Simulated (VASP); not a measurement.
# AgPt3 (Pm-3m) in VASP: notebook

Runs on AgPt3. Level: r2SCAN. Tasks: relaxation of the atoms.

All numbers are computed with VASP 6.6.1; they aren't measurements. Logs are shortened: lines on timing, memory, paths and dates and some standing lists are left out, and cuts for length are marked.

**1. The cell of the first run**

Symmetry: Pm-3m, No. 221, cubic system. The conventional cell has a = 3.915 Å, b = 3.915 Å, c = 3.915 Å, α = 90.00°, β = 90.00°, γ = 90.00°. Within 3.6 Å of Ag (site symmetry m-3m) lie 12 Pt at 2.77 Å. Within 3.6 Å of Pt (site symmetry 4/mmm) lie 4 Ag at 2.77 Å and 8 Pt at 2.77 Å.

**2. Relaxation of the atoms, r2SCAN**

POSCAR

```
AgPt3
1.0
    3.9149833400      0.0000000000      0.0000000000
    0.0000000000      3.9149833400      0.0000000000
    0.0000000000      0.0000000000      3.9149833400
Ag Pt
1 3
Direct
    0.0000000000      0.0000000000      0.0000000000
    0.0000000000      0.5000000000      0.5000000000
    0.5000000000      0.0000000000      0.5000000000
    0.5000000000      0.5000000000      0.0000000000
```

INCAR.step1

```
  PREC = Accurate
  ENCUT = 520
  ISMEAR = -1
  SIGMA = 0.1
  LREAL = F
  LASPH = T
  NELM = 80
  GGA = PE
  ALGO = Normal
  EDIFF = 1E-4
  LWAVE = T
  LCHARG = F
```

INCAR.step2

```
  PREC = Accurate
  ENCUT = 520
  EDIFF = 1E-7
  ISMEAR = -1
  SIGMA = 0.1
  LREAL = F
  LASPH = T
  NELM = 80
  ALGO = Normal
  ISIF = 2
  LWAVE = F
  LCHARG = F
  METAGGA = R2SCAN
  LMIXTAU = T
  IBRION = 2
  NSW = 50
  EDIFFG = -0.01
  ISTART = 1
```

KPOINTS

```
regular mesh
0
Gamma
  9 9 9
```

Potentials or basis: VASP PAW PBE potentials, release 64 (Ag, Pt).

Run with:

```sh
$ cat potpaw_PBE.64/Ag/POTCAR potpaw_PBE.64/Pt/POTCAR > POTCAR
$ cp INCAR.step1 INCAR
$ mpirun -np 1 vasp_std > vasp.out
$ cp INCAR.step2 INCAR
$ mpirun -np 1 vasp_std > vasp.out
```

OUTCAR:

```text
PREC = Accurate
   ENCUT = 520
   EDIFF = 1E-7
   ISMEAR = -1
   LREAL = F
   LASPH = T
   NELM = 80
   ISIF = 2
   METAGGA = R2SCAN
   IBRION = 2
   NSW = 50
   EDIFFG = -0.01
   ISTART = 1

 ion  position               nearest neighbor table
   1  0.000  0.000  0.000-   2 2.77   3 2.77   4 2.77   2 2.77   3 2.77   2 2.77   4 2.77   2 2.77
                             3 2.77   4 2.77   3 2.77   4 2.77
   2  0.000  0.500  0.500-   1 2.77   3 2.77   4 2.77   1 2.77   4 2.77   1 2.77   3 2.77   1 2.77
                             3 2.77   4 2.77   4 2.77   3 2.77
   3  0.500  0.000  0.500-   1 2.77   2 2.77   4 2.77   1 2.77   4 2.77   2 2.77   4 2.77   4 2.77
                             1 2.77   2 2.77   1 2.77   2 2.77
   4  0.500  0.500  0.000-   1 2.77   2 2.77   3 2.77   2 2.77   3 2.77   1 2.77   3 2.77   3 2.77
                             1 2.77   2 2.77   2 2.77   1 2.77

  LATTYP: Found a simple cubic cell.
 ALAT       =     3.9149833400

  Lattice vectors:

 A1 = (   3.9149833400,   0.0000000000,   0.0000000000)
 A2 = (   0.0000000000,   3.9149833400,   0.0000000000)
 A3 = (   0.0000000000,   0.0000000000,   3.9149833400)

Analysis of symmetry for initial positions (statically):
=====================================================================
 Subroutine PRICEL returns:
 Original cell was already a primitive cell.

 Routine SETGRP: Setting up the symmetry group for a
 simple cubic supercell.

 Subroutine GETGRP returns: Found 48 space group operations
 (whereof 48 operations were pure point group operations)
 out of a pool of 48 trial point group operations.

The static configuration has the point symmetry O_h .

Analysis of symmetry for dynamics (positions and initial velocities):
=====================================================================
 Subroutine PRICEL returns:
 Original cell was already a primitive cell.

 Routine SETGRP: Setting up the symmetry group for a
 simple cubic supercell.

 Subroutine GETGRP returns: Found 48 space group operations
 (whereof 48 operations were pure point group operations)
 out of a pool of 48 trial point group operations.

The dynamic configuration has the point symmetry O_h .

 Subroutine INISYM returns: Found 48 space group operations
 (whereof 48 operations are pure point group operations),
 and found     1 'primitive' translations

[... 96 lines left out ...]
   ENCUT  =  520.0 eV  38.22 Ry    6.18 a.u.   7.28  7.28  7.28*2*pi/ulx,y,z
   NELM   =     80;   NELMIN=  2; NELMDL=  0     # of ELM steps
   EDIFF  = 0.1E-06   stopping-criterion for ELM
   LREAL  =      F    real-space projection
   EDIFFG = -.1E-01   stopping-criterion for IOM
   NSW    =     50    number of steps for IOM
   IBRION =      2    ionic relax: 0-MD 1-quasi-New 2-CG
   NFREE  =      1    steps in history (QN), initial steepest desc. (CG)
   ISIF   =      2    stress and relaxation
   ISYM   =      2    0-nonsym 1-usesym 2-fastsym
   POTIM  = 0.5000    time-step for ionic-motion
   TEBEG  =    0.0;   TEEND  =   0.0 temperature during run
   PSTRESS=    0.0 pullay stress
   NELECT =      41.0000    total number of electrons
   NUPDOWN=      -1.0000    fix difference up-down
   EMIN   =  10.00;   EMAX   =-10.00  energy-range for DOS
   EFERMI =   0.00;   METHOD = LEGACY
   ISMEAR =    -1;   SIGMA  =   0.10  broadening in eV -4-tet -1-fermi 0-gaus
   EFERMI_NEDOS =   21; number of points for ismear=-14 and -15
   IALGO  =     38    algorithm
   IMIX   =      4    mixing-type and parameters
     AMIX     =   0.40;   BMIX     =  1.00
     AMIX_MAG =   1.60;   BMIX_MAG =  1.00
  volume/ion in A,a.u.               =      15.00       101.23
  Fermi-wavevector in a.u.,A,eV,Ry     =   1.441915  2.724823 28.288113  2.079118
  Thomas-Fermi vector in A             =   2.560493
   LORBIT       =      0    0 simple, 1 ext, 2 COOP (PROOUT), +10 PAW based schemes
   METAGGA = R2SCAN    functional components
   LHFCALC =     F    Hartree Fock is set to
   AEXX    =    0.0000 exact exchange contribution
   IVDW    =     0    specifies the selected vdW correction
   LEPSILON=     F    determine dielectric tensor
   LRPA    =     F    only Hartree local field effects (RPA)
 conjugate gradient relaxation of ions
 non-spin polarized calculation
  energy-cutoff  :      520.00
  volume of cell :       60.01
 maximum number of plane-waves:      1631
 NGX is ok and might be reduce to    30
   NGX = 15   NGY = 15   NGZ = 15

 number of electron      41.0000016 magnetization

 Free energy of the ion-electron system (eV)
  ---------------------------------------------------
  ext. energy  EPLUGINS =         0.00000000
  ---------------------------------------------------
  free energy    TOTEN  =      -175.81224234 eV

  energy without entropy =     -175.71050257  energy(sigma->0) =     -175.76137246

 E-fermi :  10.5954     XC(G=0): -14.4520

 val. band max:       10.5929516138   @ k =   0.4444   0.4444   0.3333
 cond. band min:      10.6066311330   @ k =   0.4444   0.2222   0.1111
 fundamental gap:      0.0136795191
 Fermi energy:        10.5953920854

 k-point     1 :       0.0000    0.0000    0.0000
  band No.  band energies     occupation
      1       0.7096      2.00000
      2       3.4477      2.00000
      3       3.4477      2.00000
      4       3.6239      2.00000
      5       3.8422      2.00000
      6       3.8422      2.00000
[... 637 lines left out ...]
     23      13.5547      0.00000
     24      14.6562      0.00000

 [... further k-points ...]

------------------------ aborting loop because EDIFF is reached ----------------------------------------

  FORCE on cell =-STRESS in cart. coord.  units (eV):
  Direction    XX          YY          ZZ          XY          YZ          ZX
  --------------------------------------------------------------------------------------
  -------------------------------------------------------------------------------------
  Total        4.0586020      4.0586020      4.0586020     -0.0000000      0.0000000      0.0000000
  in kB      108.3670604    108.3670604    108.3670604     -0.0000000      0.0000000      0.0000000
  external PRESSURE =     108.3670604 kB  Pullay stress =       0.0000000 kB

 VOLUME and BASIS-vectors are now :
 -----------------------------------------------------------------------------
  energy-cutoff  :      520.00
  volume of cell :       60.01
      direct lattice vectors                 reciprocal lattice vectors
     3.914983340  0.000000000  0.000000000     0.255428929  0.000000000  0.000000000
     0.000000000  3.914983340  0.000000000     0.000000000  0.255428929  0.000000000
     0.000000000  0.000000000  3.914983340     0.000000000  0.000000000  0.255428929

 POSITION                                       TOTAL-FORCE (eV/Angst)
 -----------------------------------------------------------------------------------
      0.00000      0.00000      0.00000         0.000000      0.000000      0.000000
      0.00000      1.95749      1.95749         0.000000      0.000000      0.000000
      1.95749      0.00000      1.95749         0.000000      0.000000      0.000000
      1.95749      1.95749      0.00000         0.000000      0.000000      0.000000
 -----------------------------------------------------------------------------------
    total drift:                                0.000000      0.000000     -0.000000

  FREE ENERGIE OF THE ION-ELECTRON SYSTEM (eV)
  ---------------------------------------------------
  free  energy   TOTEN  =      -175.8122423445 eV

  energy  without entropy=     -175.7105025667  energy(sigma->0) =     -175.76137246

 reached required accuracy - stopping structural energy minimisation
```

Run time: 2 min. Hardware: 1 thread of Intel Xeon Platinum 8488C (Sapphire Rapids), shared host; peak memory 0.19 GiB.

Results:

* Free energy: -175.8122 eV
* Pressure after relaxing: 10.8 GPa
* Band gap on the k mesh: zero (an odd number of electrons rules out a gap without spin polarisation)

Final structure:
```xyz
4
Lattice="3.9150 0.0000 0.0000 0.0000 3.9150 0.0000 0.0000 0.0000 3.9150" Properties=species:S:1:pos:R:3 pbc="T T T"
Ag    0.0000    0.0000    0.0000
Pt    0.0000    1.9575    1.9575
Pt    1.9575    0.0000    1.9575
Pt    1.9575    1.9575    0.0000
```

Levels at points of the mesh, in eV from the Fermi level:
```csv
k point,band 16,band 17,band 18,band 19,band 20,band 21,band 22,band 23,band 24
"(0.00, 0.00, 0.00)",-0.57,-0.57,0.27,0.80,0.80,0.80,2.20,2.20,2.20
```

Caveat: the relaxation stopped at its first step, so nothing moved; the PAW data sets were made with another functional, which shifts forces and pressure a little; spin-orbit coupling is left out, which moves the levels of the heavy elements.

**3. Relaxation of the atoms, r2SCAN**

This run uses another cell than the first one, of 15.31 Å³/atom.

POSCAR

```
AgPt3
1.0
    3.9419840800      0.0000000000      0.0000000000
    0.0000000000      3.9419840800      0.0000000000
    0.0000000000      0.0000000000      3.9419840800
Ag Pt
1 3
Direct
    0.0000000000      0.0000000000      0.0000000000
    0.0000000000      0.5000000000      0.5000000000
    0.5000000000      0.0000000000      0.5000000000
    0.5000000000      0.5000000000      0.0000000000
```

INCAR.step1

```
SYSTEM = AgPt3
ALGO = Normal ; EDIFF = 1E-4
ENCUT = 520 ; GGA = PE
ISMEAR = -1 ; LASPH = .True.
LCHARG = .False. ; LREAL = .False.
LWAVE = .True. ; NELM = 80
PREC = Accurate ; SIGMA = 0.1
```

INCAR.step2

```
SYSTEM = AgPt3
ALGO = Normal ; EDIFF = 1E-6
EDIFFG = -0.01 ; ENCUT = 520
IBRION = 2 ; ISIF = 2
ISMEAR = -1 ; ISTART = 1
LASPH = .True. ; LCHARG = .False.
LMIXTAU = .True. ; LREAL = .False.
LWAVE = .False. ; METAGGA = R2SCAN
NELM = 80 ; NSW = 50
PREC = Accurate ; SIGMA = 0.1
```

KPOINTS

```
k-points
0
Gamma
  9 9 9
  0 0 0
```

Potentials or basis: VASP PAW PBE potentials, release 64 (Ag, Pt).

Run with:

```sh
$ cat potpaw_PBE.64/Ag/POTCAR potpaw_PBE.64/Pt/POTCAR > POTCAR
$ cp INCAR.step1 INCAR
$ mpirun -np 1 vasp_std > vasp.out
$ cp INCAR.step2 INCAR
$ mpirun -np 1 vasp_std > vasp.out
```

It took 1.9 min on 1 thread of Intel Xeon Platinum 8488C (Sapphire Rapids), shared host; peak memory 0.2 GiB.

The run converged. Its results:

```
Free energy             : -175.8755 eV
Pressure after relaxing : 5.3 GPa
Band gap on the k mesh  : zero (an odd number of electrons rules out a gap without spin polarisation)
```

Final structure:
```
Ag Pt
1.0
     3.94198    0.00000    0.00000
     0.00000    3.94198    0.00000
     0.00000    0.00000    3.94198
Ag Pt
1 3
Direct
  0.00000 0.00000 0.00000
  0.00000 0.50000 0.50000
  0.50000 0.00000 0.50000
  0.50000 0.50000 0.00000
```

Levels at points of the mesh, in eV from the Fermi level:
```csv
k point,band 16,band 17,band 18,band 19,band 20,band 21,band 22,band 23,band 24
"(0.00, 0.00, 0.00)",-0.56,-0.56,0.26,0.77,0.77,0.77,2.23,2.23,2.23
```

Caveat: the relaxation stopped at its first step, so nothing moved; the PAW data sets were made with another functional, which shifts forces and pressure a little; spin-orbit coupling is left out, which moves the levels of the heavy elements.

The gap in the log of VASP goes by the Fermi energy; the results here count the filled bands.